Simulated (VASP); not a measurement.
# ZrVSi (P4/nmm) in VASP: single point with PBEsol

Aim: the single point of ZrVSi with PBEsol.

All numbers are computed with VASP 6.6.1; they aren't measurements. Logs are shortened: lines on timing, memory, paths and dates and some standing lists are left out, and cuts for length are marked.

### 1 The cell of the first run

The structure is tetragonal, space group P4/nmm (No. 129). Conventional cell: a = 3.649 Å, b = 3.649 Å, c = 7.178 Å, α = 90.00°, β = 90.00°, γ = 90.00°. Within 3.7 Å of Zr (site symmetry 4mm) lie 5 Si at 2.71 to 2.84 Å and 4 V at 3.16 Å and 8 Zr at 3.28 to 3.65 Å. V (site symmetry -4m2) has 4 Si at 2.54 Å and 4 V at 2.58 Å and 4 Zr at 3.16 Å within 3.3 Å. Within 3.3 Å of Si (site symmetry 4mm) lie 4 V at 2.54 Å and 5 Zr at 2.71 to 2.84 Å.

### 2 Single point, PBEsol

The input, POSCAR:

```
ZrVSi
1.0
    3.6490564621      0.0000000000      0.0000000000
    0.0000000000      3.6490564621      0.0000000000
    0.0000000000      0.0000000000      7.1775454919
Zr V Si
2 2 2
Direct
    0.5000000000      0.0000000000      0.6409296506
    0.0000000000      0.5000000000      0.3590703494
    0.0000000000      0.0000000000      0.0000000000
    0.5000000000      0.5000000000      0.0000000000
    0.5000000000      0.0000000000      0.2455168861
    0.0000000000      0.5000000000      0.7544831139
```

The input, INCAR.step1:

```
SYSTEM = ZrVSi
PREC = Accurate
ENCUT = 520
EDIFF = 1E-6
ISMEAR = 0
SIGMA = 0.1
LREAL = .FALSE.
LASPH = .TRUE.
NELM = 60
ALGO = Fast
ISIF = 2
LWAVE = .FALSE.
LCHARG = .TRUE.
LMAXMIX = 4
GGA = PS
NBANDS = 38
```

The input, KPOINTS.step1:

```
regular mesh
0
G
  10 10 6
  0 0 0
```

The input, INCAR.step2:

```
SYSTEM = ZrVSi
PREC = Accurate
ENCUT = 520
EDIFF = 1E-6
ISMEAR = -5
SIGMA = 0.1
LREAL = .FALSE.
LASPH = .TRUE.
NELM = 60
ALGO = Fast
ISIF = 2
LWAVE = .FALSE.
LCHARG = .FALSE.
LMAXMIX = 4
GGA = PS
LORBIT = 10
NEDOS = 1001
ICHARG = 11
```

The input, KPOINTS.step2:

```
regular mesh
0
G
  15 15 9
  0 0 0
```

Potentials or basis: VASP PAW PBE potentials, release 64 (Zr_sv, V_sv, Si).

On the command line:

```
> cat potpaw_PBE.64/Zr_sv/POTCAR potpaw_PBE.64/V_sv/POTCAR potpaw_PBE.64/Si/POTCAR > POTCAR
> cp INCAR.step1 INCAR
> cp KPOINTS.step1 KPOINTS
> mpirun -np 1 vasp_std > vasp.out
> cp INCAR.step2 INCAR
> cp KPOINTS.step2 KPOINTS
> mpirun -np 1 vasp_std > vasp.out
```

OUTCAR:

```text
SYSTEM = ZrVSi
   PREC = Accurate
   ENCUT = 520
   EDIFF = 1E-6
   ISMEAR = -5
   LREAL = .FALSE.
   LASPH = .TRUE.
   NELM = 60
   ISIF = 2
   GGA = PS
   LORBIT = 10
   ICHARG = 11

 ion  position               nearest neighbor table
   1  0.500  0.000  0.641-   6 2.71   6 2.71   6 2.71   6 2.71   5 2.84   3 3.16   3 3.16   4 3.16
                             4 3.16   2 3.28   2 3.28   2 3.28   2 3.28
   2  0.000  0.500  0.359-   5 2.71   5 2.71   5 2.71   5 2.71   6 2.84   3 3.16   4 3.16   4 3.16
                             3 3.16   1 3.28   1 3.28   1 3.28   1 3.28
   3  0.000  0.000  0.000-   5 2.54   6 2.54   6 2.54   5 2.54   4 2.58   4 2.58   4 2.58   4 2.58
                             1 3.16   2 3.16   2 3.16   1 3.16
   4  0.500  0.500  0.000-   5 2.54   6 2.54   5 2.54   6 2.54   3 2.58   3 2.58   3 2.58   3 2.58
                             2 3.16   1 3.16   2 3.16   1 3.16
   5  0.500  0.000  0.246-   3 2.54   4 2.54   4 2.54   3 2.54   2 2.71   2 2.71   2 2.71   2 2.71
                             1 2.84
   6  0.000  0.500  0.754-   3 2.54   4 2.54   3 2.54   4 2.54   1 2.71   1 2.71   1 2.71   1 2.71
                             2 2.84

  LATTYP: Found a simple tetragonal cell.
 ALAT       =     3.6490564621
 C/A-ratio  =     1.9669592856

  Lattice vectors:

 A1 = (   3.6490564621,   0.0000000000,   0.0000000000)
 A2 = (   0.0000000000,   3.6490564621,   0.0000000000)
 A3 = (   0.0000000000,   0.0000000000,   7.1775454919)

Analysis of symmetry for initial positions (statically):
=====================================================================
 Subroutine PRICEL returns:
 Original cell was already a primitive cell.

 Routine SETGRP: Setting up the symmetry group for a
 simple tetragonal supercell.

 Subroutine GETGRP returns: Found 16 space group operations
 (whereof  8 operations were pure point group operations)
 out of a pool of 16 trial point group operations.

The static configuration has the point symmetry D_2d.
 The point group associated with its full space group is D_4h.

Analysis of symmetry for dynamics (positions and initial velocities):
=====================================================================
 Subroutine PRICEL returns:
 Original cell was already a primitive cell.

 Routine SETGRP: Setting up the symmetry group for a
 simple tetragonal supercell.

 Subroutine GETGRP returns: Found 16 space group operations
 (whereof  8 operations were pure point group operations)
 out of a pool of 16 trial point group operations.

The dynamic configuration has the point symmetry D_2d.
 The point group associated with its full space group is D_4h.

 Subroutine INISYM returns: Found 16 space group operations
 (whereof  8 operations are pure point group operations),
[... 125 lines left out ...]
     AMIX     =   0.40;   BMIX     =  1.00
     AMIX_MAG =   1.60;   BMIX_MAG =  1.00
  volume/ion in A,a.u.               =      15.93       107.49
  Fermi-wavevector in a.u.,A,eV,Ry     =   1.386027  2.619212 26.137767  1.921072
  Thomas-Fermi vector in A             =   2.510382
   LORBIT       =     10    0 simple, 1 ext, 2 COOP (PROOUT), +10 PAW based schemes
   GGA     = PS    functional components
   LHFCALC =     F    Hartree Fock is set to
   AEXX    =    0.0000 exact exchange contribution
   IVDW    =     0    specifies the selected vdW correction
   LEPSILON=     F    determine dielectric tensor
   LRPA    =     F    only Hartree local field effects (RPA)
 non-spin polarized calculation
 RMM-DIIS sequential band-by-band and
 Fermi weights with tetrahedron method with Bloechl corrections
  energy-cutoff  :      520.00
  volume of cell :       95.57
 maximum number of plane-waves:      2600
 NGX is ok and might be reduce to    28

 number of electron      58.0000017 magnetization

 Free energy of the ion-electron system (eV)
  ---------------------------------------------------
  ext. energy  EPLUGINS =         0.00000000
  ---------------------------------------------------
  free energy    TOTEN  =       -53.76859520 eV

  energy without entropy =      -53.76859520  energy(sigma->0) =      -53.76859520

 E-fermi :   9.7742     XC(G=0): -12.0242

 val. band max:        9.7910674575   @ k =   0.4000   0.0000   0.3333
 cond. band min:       9.7410540614   @ k =   0.1333   0.0000   0.0000
 fundamental gap:     -0.0500133961
 Fermi energy:         9.7742125961

 k-point     1 :       0.0000    0.0000    0.0000
  band No.  band energies     occupation
      1     -53.9220      2.00000
      2     -53.7389      2.00000
      3     -38.3887      2.00000
      4     -38.3150      2.00000
      5     -28.0779      2.00000
      6     -28.0779      2.00000
[... 877 lines left out ...]
     33      11.4931      0.00000
     34      11.5206      0.00000

 [... further k-points ...]

------------------------ aborting loop because EDIFF is reached ----------------------------------------

  FORCE on cell =-STRESS in cart. coord.  units (eV):
  Direction    XX          YY          ZZ          XY          YZ          ZX
  --------------------------------------------------------------------------------------
  -------------------------------------------------------------------------------------
  Total        0.3406437      0.3406437      0.2959834      0.0000000     -0.0000000      0.0000000
  in kB        5.7104955      5.7104955      4.9618175      0.0000000     -0.0000000      0.0000000
  external PRESSURE =       5.4609362 kB  Pullay stress =       0.0000000 kB

 VOLUME and BASIS-vectors are now :
 -----------------------------------------------------------------------------
  energy-cutoff  :      520.00
  volume of cell :       95.57
      direct lattice vectors                 reciprocal lattice vectors
     3.649056462  0.000000000  0.000000000     0.274043444  0.000000000  0.000000000
     0.000000000  3.649056462  0.000000000     0.000000000  0.274043444  0.000000000
     0.000000000  0.000000000  7.177545492     0.000000000  0.000000000  0.139323394

 POSITION                                       TOTAL-FORCE (eV/Angst)
 -----------------------------------------------------------------------------------
      1.82453      0.00000      4.60030         0.000000      0.000000     -0.029080
      0.00000      1.82453      2.57724        -0.000000      0.000000      0.029080
      0.00000      0.00000      0.00000         0.000000      0.000000     -0.000000
      1.82453      1.82453      0.00000         0.000000     -0.000000     -0.000000
      1.82453      0.00000      1.76221         0.000000     -0.000000      0.001955
      0.00000      1.82453      5.41534         0.000000      0.000000     -0.001955
 -----------------------------------------------------------------------------------
    total drift:                                0.000000      0.000000      0.000000

  FREE ENERGIE OF THE ION-ELECTRON SYSTEM (eV)
  ---------------------------------------------------
  free  energy   TOTEN  =       -53.7685951958 eV

  energy  without entropy=      -53.7685951958  energy(sigma->0) =      -53.76859520

 total charge

# of ion       s       p       d       tot
------------------------------------------
    1        2.177   5.999   1.668   9.844
    2        2.177   5.999   1.668   9.844
    3        2.297   6.230   3.121  11.649
    4        2.297   6.230   3.121  11.649
    5        0.763   0.996   0.000   1.759
    6        0.763   0.996   0.000   1.759
--------------------------------------------------
tot         10.475  26.450   9.577  46.503
```

OUTCAR.step1:

```text
SYSTEM = ZrVSi
   PREC = Accurate
   ENCUT = 520
   EDIFF = 1E-6
   ISMEAR = 0
   LREAL = .FALSE.
[... 1232 lines left out ...]
      1.82453      1.82453      0.00000         0.000000     -0.000000      0.000000
      1.82453      0.00000      1.76221         0.000000      0.000000      0.003631
      0.00000      1.82453      5.41534         0.000000      0.000000     -0.003631
 -----------------------------------------------------------------------------------
    total drift:                                0.000000      0.000000      0.000000

  FREE ENERGIE OF THE ION-ELECTRON SYSTEM (eV)
  ---------------------------------------------------
  free  energy   TOTEN  =       -53.7769298338 eV

  energy  without entropy=      -53.7629416422  energy(sigma->0) =      -53.76993574
```

OSZICAR.step1:

```text
N       E                     dE             d eps       ncg     rms          rms(c)
DAV:   1     0.672455816762E+03    0.67246E+03   -0.30322E+04  6400   0.158E+03
DAV:   2    -0.894701011415E+01   -0.68140E+03   -0.66546E+03  6506   0.492E+02
DAV:   3    -0.567967472030E+02   -0.47850E+02   -0.46246E+02  9898   0.118E+02
[... 17 lines left out ...]
RMM:  21    -0.537769223292E+02   -0.59093E-05   -0.52872E-05  9395   0.341E-02    0.353E-03
RMM:  22    -0.537769255844E+02   -0.32552E-05   -0.25222E-05  8549   0.300E-02    0.380E-03
RMM:  23    -0.537769277387E+02   -0.21543E-05   -0.13508E-05  7975   0.274E-02    0.419E-03
RMM:  24    -0.537769289890E+02   -0.12504E-05   -0.45154E-06  7462   0.257E-02    0.327E-03
RMM:  25    -0.537769298338E+02   -0.84478E-06   -0.48834E-07  7499   0.248E-02
   1 F= -.53776930E+02 E0= -.53769936E+02  d E =-.139882E-01
```

It took 25 min on 1 thread of Intel Xeon Platinum 8259CL at 2.50GHz (Skylake/Cascade Lake), shared host; peak memory 0.58 GiB.

Results:

```
Valence electrons inside the program's atomic spheres : Zr 9.84; V 11.65; Si 1.76
```

Caveat: the PAW data sets were made with another functional, which shifts forces and pressure a little.
